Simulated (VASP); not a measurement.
# Mg2InS2 (I4/mmm) in VASP: a series of runs, part 3 of 3

VASP 6.6.1. Earlier steps stand in the parts before.

## 4. Relaxation of cell and atoms, PBE

This run uses another cell than the first one, of 21.03 Å³/atom.

The input, INCAR:

```
SYSTEM = Mg2InS2
  PREC = Accurate
  ENCUT = 600
  EDIFF = 1E-7
  ISMEAR = -1
  SIGMA = 0.05
  LREAL = .False.
  LASPH = .True.
  NELM = 100
  ALGO = Normal
  ISIF = 3
  LWAVE = .False.
  LCHARG = .False.
  GGA = PE
  IBRION = 2
  NSW = 70
  EDIFFG = -0.02
```

The input, KPOINTS:

```
Automatic mesh
0
Gamma
  8 8 8
  0 0 0
```

The input, POSCAR:

```
Mg2InS2
1.0
   -1.9837253700      1.9837253700      6.6804253700
    1.9837253700     -1.9837253700      6.6804253700
    1.9837253700      1.9837253700     -6.6804253700
In S Mg
1 2 2
Direct
    0.0000000000      0.0000000000      0.0000000000
    0.6400000000      0.6400000000      0.0000000000
    0.3600000000      0.3600000000      0.0000000000
    0.2500000000      0.7500000000      0.5000000000
    0.7500000000      0.2500000000      0.5000000000
```

Potentials or basis: VASP PAW PBE potentials, release 64 (In_d, S, Mg).

Started as:

```sh
cat potpaw_PBE.64/In_d/POTCAR potpaw_PBE.64/S/POTCAR potpaw_PBE.64/Mg/POTCAR > POTCAR
mpirun -np 1 vasp_std > vasp.out
```

OUTCAR:

```text
SYSTEM = Mg2InS2
   PREC = Accurate
   ENCUT = 600
   EDIFF = 1E-7
   ISMEAR = -1
   LREAL = .False.
   LASPH = .True.
   NELM = 100
   ISIF = 3
   GGA = PE
   IBRION = 2
   NSW = 70
   EDIFFG = -0.02

 ion  position               nearest neighbor table
   1  0.000  0.000  0.000-   2 3.37   2 3.37   3 3.37   2 3.37   3 3.37   3 3.37   2 3.37   3 3.37

   2  0.640  0.640  0.000-   4 2.47   5 2.47   4 2.47   5 2.47   1 3.37   1 3.37   1 3.37   1 3.37

   3  0.360  0.360  0.000-   4 2.47   5 2.47   4 2.47   5 2.47   1 3.37   1 3.37   1 3.37   1 3.37

   4  0.250  0.750  0.500-   3 2.47   2 2.47   3 2.47   2 2.47   5 2.81   5 2.81   5 2.81   5 2.81

   5  0.750  0.250  0.500-   3 2.47   2 2.47   3 2.47   2 2.47   4 2.81   4 2.81   4 2.81   4 2.81

  LATTYP: Found a body centered tetragonal cell.
 ALAT       =     3.9674507400
 C/A-ratio  =     3.3676160375

  Lattice vectors:

[... 811 lines left out ...]
  energy  without entropy=      -17.2426068580  energy(sigma->0) =      -17.25378810

[... ionic steps 4 to 10 ...]

--------------------------------------- Ionic step       11  -------------------------------------------

 number of electron      29.0000001 magnetization

------------------------ aborting loop because EDIFF is reached ----------------------------------------
[... 73 lines left out ...]
--------------------------------------- Ionic step       13  -------------------------------------------

 number of electron      29.0000003 magnetization

 Free energy of the ion-electron system (eV)
  ---------------------------------------------------
  ext. energy  EPLUGINS =         0.00000000
  ---------------------------------------------------
  free energy    TOTEN  =       -17.46396508 eV

  energy without entropy =      -17.43755609  energy(sigma->0) =      -17.45076058

 E-fermi :   4.8137     XC(G=0):  -8.7390

 val. band max:        4.8026037803   @ k =   0.3750   0.2500  -0.0000
 cond. band min:       4.8268990301   @ k =  -0.2500   0.5000   0.2500
 fundamental gap:      0.0242952499
 Fermi energy:         4.8136727495

 k-point     1 :       0.0000    0.0000    0.0000
  band No.  band energies     occupation
      1     -10.5876      2.00000
      2     -10.5530      2.00000
      3     -10.5132      2.00000
      4     -10.5132      2.00000
      5     -10.5069      2.00000
      6      -9.5805      2.00000
[... 527 lines left out ...]
  FREE ENERGIE OF THE ION-ELECTRON SYSTEM (eV)
  ---------------------------------------------------
  free  energy   TOTEN  =       -17.4639650788 eV

  energy  without entropy=      -17.4375560870  energy(sigma->0) =      -17.45076058

 reached required accuracy - stopping structural energy minimisation
```

OSZICAR:

```text
N       E                     dE             d eps       ncg     rms          rms(c)
DAV:   1     0.220817609190E+03    0.22082E+03   -0.13377E+04  2124   0.170E+03
DAV:   2     0.115161832510E+02   -0.20930E+03   -0.20347E+03  2270   0.364E+02
[... 140 lines left out ...]
DAV:   2    -0.174640067333E+02   -0.43117E-03   -0.52886E-03  2562   0.485E-01    0.656E-02
DAV:   3    -0.174639823244E+02    0.24409E-04   -0.10461E-04  2664   0.768E-02    0.523E-02
DAV:   4    -0.174639648444E+02    0.17480E-04   -0.71503E-05  2382   0.520E-02    0.206E-02
DAV:   5    -0.174639653130E+02   -0.46858E-06   -0.14060E-05  2238   0.233E-02    0.698E-03
DAV:   6    -0.174639651731E+02    0.13993E-06   -0.10648E-06  2600   0.795E-03    0.664E-03
DAV:   7    -0.174639650788E+02    0.94227E-07   -0.44282E-07  1816   0.432E-03
  13 F= -.17463965E+02 E0= -.17450761E+02  d E =-.296245E-03
```

CONTCAR:

```text
Mg2InS2
   1.00000000000000
    -2.1923607498141391    2.1923607498141391    6.3899431494420051
     2.1923607498141391   -2.1923607498141391    6.3899431494420051
     2.1923607498141391    2.1923607498141391   -6.3899431494420051
  In              S               Mg
     1     2     2
Direct
     1.0000000000000000    1.0000000000000000    0.0000000000000000
     0.6531095940896223    0.6531095940896223    1.0000000000000000
     0.3468904059103777    0.3468904059103777    0.0000000000000000
     0.2500000000000000    0.7500000000000000    0.5000000000000000
     0.7500000000000000    0.2500000000000000    0.5000000000000000

  0.00000000E+00  0.00000000E+00  0.00000000E+00
  0.00000000E+00  0.00000000E+00  0.00000000E+00
  0.00000000E+00  0.00000000E+00  0.00000000E+00
  0.00000000E+00  0.00000000E+00  0.00000000E+00
  0.00000000E+00  0.00000000E+00  0.00000000E+00
```

Run time: 50 min. Hardware: 1 thread of Intel Xeon Platinum 8259CL at 2.50GHz (Skylake/Cascade Lake), shared host; peak memory 0.65 GiB.

What came out:

```
Free energy                           : -17.4640 eV
Relaxed volume                        : 24.57 Å³/atom
Relaxed cell                          : a = 7.102 Å, b = 7.102 Å, c = 7.102 Å, α = 144.04°, β = 144.04°, γ = 51.77°
Space group after relaxing (to 0.1 Å) : I4/mmm (No. 139)
Energy gained by relaxing             : 127.2 meV/atom
Ionic steps                           : 13
Pressure after relaxing               : 0.1 GPa
Largest force after relaxing          : 0.004 eV/Å
Band gap on the k mesh                : zero (an odd number of electrons rules out a gap without spin polarisation)
```

Forces in eV/Å, atoms in the order of the input:
```
In   0.000  0.000  0.000
S    0.000  0.000  0.004
S    0.000  0.000 -0.004
Mg   0.000  0.000  0.000
Mg   0.000  0.000  0.000
```

The path:
| step | energy change (eV) | largest force (eV/Å) | pressure (GPa) | volume (Å³) |
| --- | --- | --- | --- | --- |
| 1 | 0.0000 | 0.3659 | 6.09 | 105.15 |
| 2 | -0.4070 | 0.8172 | 0.16 | 117.69 |
| 3 | -0.4369 | 0.9596 | -1.79 | 123.69 |
| 4 | -0.5797 | 0.5390 | -1.26 | 123.34 |
| 5 | -0.6262 | 0.1845 | -0.69 | 122.84 |
| 6 | -0.6267 | 0.1580 | -0.64 | 122.79 |
| 7 | -0.6326 | 0.0205 | 0.31 | 120.52 |
| 8 | -0.6329 | 0.0456 | 0.13 | 120.92 |
| 9 | -0.6337 | 0.0436 | 0.11 | 121.22 |
| 10 | -0.6353 | 0.0387 | 0.03 | 122.13 |
| 11 | -0.6347 | 0.0335 | -0.10 | 123.93 |
| 12 | -0.6356 | 0.0350 | -0.02 | 122.82 |
| 13 | -0.6359 | 0.0035 | 0.06 | 122.85 |

Final structure:
```
CELL_PARAMETERS angstrom
-2.19236 2.19236 6.38994
2.19236 -2.19236 6.38994
2.19236 2.19236 -6.38994
ATOMIC_POSITIONS crystal
In 0.00000 0.00000 0.00000
S 0.65311 0.65311 0.00000
S 0.34689 0.34689 0.00000
Mg 0.25000 0.75000 0.50000
Mg 0.75000 0.25000 0.50000
```

Levels at points of the mesh, in eV from the Fermi level:
```tsv
k point	band 11	band 12	band 13	band 14	band 15	band 16	band 17	band 18
(0.00, 0.00, 0.00)	-4.64	-3.81	-3.81	-3.81	-0.17	1.35	2.25	2.59
(0.50, 0.00, 0.00)	-4.13	-4.13	-4.13	-3.07	-0.18	0.99	1.64	1.99
(0.50, 0.50, 0.00)	-4.76	-4.34	-4.09	-4.01	-0.17	0.09	0.77	2.28
(0.50, 0.50, 0.50)	-4.77	-3.63	-3.63	-2.65	-0.98	1.08	1.32	2.54
```

Caveat: the volume moved by over 15 % at a fixed basis, so the end points are rough; spin-orbit coupling is left out, which moves the levels of the heavy elements.

## 5. The runs side by side

| task | cell | k mesh | cutoff (eV) | smearing | gap on the mesh (eV) | pressure (GPa) | largest force (eV/Å) |
| --- | --- | --- | --- | --- | --- | --- | --- |
| single point | a = 7.108 Å, angles 144.0, 144.0, 51.9°, 5 atoms, atomic positions A | 8 × 8 × 8 | 520 | fermi-dirac 0.05 eV | none | -0.2 | 0.01 |
| single point | a = 7.108 Å, angles 144.0, 144.0, 51.9°, 5 atoms, atomic positions A | 9 × 9 × 9 | 520 | fermi-dirac 0.1 eV | none | -0.1 | 0.04 |
| relaxation of cell and atoms | relaxed from a = 7.246 Å, angles 148.2, 148.2, 45.6°, 5 atoms, atomic positions B | 8 × 8 × 8 | 600 | fermi-dirac 0.05 eV | none | 0.1 | - |

Alike in all rows: level PBE; potentials or basis VASP PAW PBE potentials, release 64 (In_d, S, Mg); no spin polarisation.

Caveats: spin-orbit coupling is left out, which moves the levels of the heavy elements; the volume moved by over 15 % at a fixed basis, so the end points are rough (at least some runs).

Absolute energies hang on the potentials; compare differences alone.
